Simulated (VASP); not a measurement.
## TiFe: pressure against volume, fitted and tested on a withheld row

System: TiFe, 1 Ti and 1 Fe in the cell, space group Pm-3m. From the study “A VASP study of TiFe (PBEsol): structure first, properties next”.

Method: PBEsol, zero-moment start; plane waves and PAW (Ti_sv, Fe) (VASP 6.6.1). Settings shared by all rows: PAW datasets (Ti_sv, Fe), PAW release PBE 64, 8×8×8 k-mesh, ENCUT 400 eV, ISMEAR 1, SIGMA 0.2 eV. At PBEsol the magnetic starts gave no state below the non-magnetic one; other levels were not tested for magnetism. The k-sampling is coarse for a metal, so the Fermi level, pressures and the shape of the cell carry errors. No search among competing phases was made, and a listed structure need not be the one stable at ambient conditions. All values are for a static lattice at zero temperature.

Each row is one run; the cell is scaled evenly and the fractional positions agree within 0.0002.

Computed values, one withheld:

```tsv
volume (Å³/atom)	pressure (GPa)
11.581	14.98
11.827	9.31
12.074	4.52
12.32	-0.04
12.567	-4.15
12.813	?
13.059	-10.95
```

Q: Fit the rows given and predict the pressure at volume = 12.813 Å³/atom.

**Law.** The bulk modulus is B = −dP/d ln V, and it changes with volume, so the pressure is fitted as a parabola in u = ln(V/12.32). In symbols, P = c0 + c1 u + c2 u², with pressure in GPa.

**Fit.** Least squares on 6 rows gives c0 = -0.062334, c1 = -213.8 and c2 = 461.756.

```tsv
volume (Å³/atom)	u	computed	fit	computed − fit
11.581	-0.061858	14.98	14.930	0.050
11.827	-0.040839	9.31	9.439	-0.129
12.074	-0.02017	4.52	4.438	0.082
12.32	0	-0.04	-0.062	0.022
12.567	0.01985	-4.15	-4.124	-0.026
13.059	0.058254	-10.95	-10.950	0.000
```

At V = 12.32, where u = 0, the slope gives B = −dP/d ln V = 214 GPa. The fit crosses zero pressure at u = -2.9e-4, V = 12.32 Å³/atom.

The printed pressures lie about 1 GPa under −dE/dV of the same runs, a sign of an unconverged basis, so the zero of this fit need not be the minimum of the energy.

**Prediction.** At volume = 12.813 Å³/atom, u = 0.039236, so the law predicts -7.740 GPa. The computed value is -7.80 GPa, 0.060 below the prediction (0.8 % of it). The row lies between fitted rows, so this is an interpolation. The miss is about equal to the rms residual of the fit, 0.067.

Wall times in the study that this comes from, which may hold more runs than are used here (VASP, SCF, PBEsol, spin-polarised, TiFe, 2 atoms, k-mesh 8×8×8, cutoff 400 eV): 7 runs, 4.2 to 5.8 s each, on 4 MPI ranks of Intel Xeon 6975P-C (Granite Rapids), shared host.

[Lines on the potential files, build, host, timing and source positions are cut from VASP's logs without a mark.]

[Logs are printed without paths, hosts, clocks, repeated set-up lines and the standing remarks that a program may print on its own settings, such as how far it seeks lower states.]

[Hosts, paths, dates, database ids (printed as entryN), source tags and the programs' standing remarks are cut or masked in the printed files.]

[A measured line is paired with the nearest computed mode of its activity, which favours agreement.]

[In band tables of VASP the shares of atoms and orbitals are scaled to a sum of 1 inside the atoms' spheres.]
